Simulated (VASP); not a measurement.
# BAs: convergence, energy along a vibration (SMASS = -2)

BAs, atoms displaced along the mode, 2 atoms in the cell. LDA, energy along a line of displacements; PAW potentials As, B (LDA set). VASP 6.6.1.

Wanted: harmonic frequency within 1 %.

Mode: optical mode at Gamma along x.

POSCAR:
```
BAs
1.0
    0.0000000000      2.3885000000      2.3885000000
    2.3885000000      0.0000000000      2.3885000000
    2.3885000000      2.3885000000      0.0000000000
As B
1 1
Direct
    0.2521116383      0.2478883617      0.2478883617
   -0.0146352740      0.0146352740      0.0146352740

    0.0025218241   0.0000000000   0.0000000000
   -0.0174781759   0.0000000000   0.0000000000
```

The series start from k mesh: 6 × 6 × 6; Cutoff (eV): 420; Step along the mode (Å): 0.02; Electronic threshold (eV): 1e-7; Precision and projection: Accurate, reciprocal space. Each series keeps the choices made before it, and each single choice may use up half of a tolerance.

## k mesh

| k mesh | Harmonic frequency (THz) | Time (s) |
|---|---|---|
| 3 × 3 × 3 | 21.74 | 5.8 |
| 4 × 4 × 4 | 20.96 | 9.6 |
| 5 × 5 × 5 | 20.69 | 15 |
| 6 × 6 × 6 | 20.59 | 17 |
| 7 × 7 × 7 | 20.55 | 33 |
| 9 × 9 × 9 (reference) | 20.53 | 60 |

Chosen: 6 × 6 × 6, the loosest value from which every tighter one stays within half of the tolerance.

## Cutoff (eV)

| Cutoff (eV) | Harmonic frequency (THz) | Time (s) |
|---|---|---|
| 230 | 20.51 | 14 |
| 280 | 20.57 | 13 |
| 320 | 20.58 | 17 |
| 370 | 20.59 | 21 |
| 420 | 20.59 | 17 |
| 480 (reference) | 20.59 | 23 |

Chosen: 230.

## Electronic threshold (eV)

| Electronic threshold (eV) | Harmonic frequency (THz) | Time (s) |
|---|---|---|
| 0.001 | 20.51 | 9.5 |
| 0.0001 | 20.51 | 10 |
| 1e-5 | 20.51 | 11 |
| 1e-6 | 20.51 | 12 |
| 1e-7 | 20.51 | 14 |
| 1e-8 (reference) | 20.51 | 14 |

Chosen: 0.001.

## Precision and projection

| Precision and projection | Harmonic frequency (THz) | Time (s) |
|---|---|---|
| Accurate, reciprocal space | 20.51 | 9.5 |
| Normal, reciprocal space | 20.51 | 5.2 |
| Normal, Auto | 20.52 | 8.1 |

Chosen: Normal, reciprocal space, the fastest of those that stay within half of the tolerance.

## All choices together

| Input | Harmonic frequency (THz) | Time (s) |
|---|---|---|
| defaults on a coarse mesh (naive) | 20.77 | 2.2 |
| chosen settings | 20.51 | 5.2 |
| reference settings throughout | 20.55 | 58 |

The tolerance is met.

## The input

INCAR:
```
SYSTEM = BAs
GGA = CA ; PREC = Normal
ENCUT = 230 ; EDIFF = 0.001
ALGO = Normal ; LREAL = .False.
LASPH = .True. ; ISMEAR = 0
SIGMA = 0.03 ; ISYM = 0
LWAVE = .False. ; LCHARG = .False.
IBRION = 0 ; SMASS = -2
POTIM = 1 ; NSW = 9
NELMIN = 4 ; KPAR = 2
```

KPOINTS:
```
Automatic mesh
0
Gamma
  6 6 6
  0 0 0
```

Commands:
```
cat potpaw_LDA.64/As/POTCAR potpaw_LDA.64/B/POTCAR > POTCAR
mpirun -np 2 vasp_std > vasp.out
```

Limits: NELMIN = 4 forces that many electronic steps, so a loose EDIFF looks better here than it is.

The chosen input took VASP 6.6.1 5.2 s on 2 cores (Intel Xeon Platinum 8124M @ 3.00GHz (Skylake/Cascade Lake)), a shared host.

## An input that fails: electronic threshold far too loose

It runs to its end, but against the unchanged starting input it is off by 7.1 % in the harmonic frequency.

Changes against the starting input:
```
- EDIFF = 1e-07
- NELMIN = 4
+ EDIFF = 0.1
```
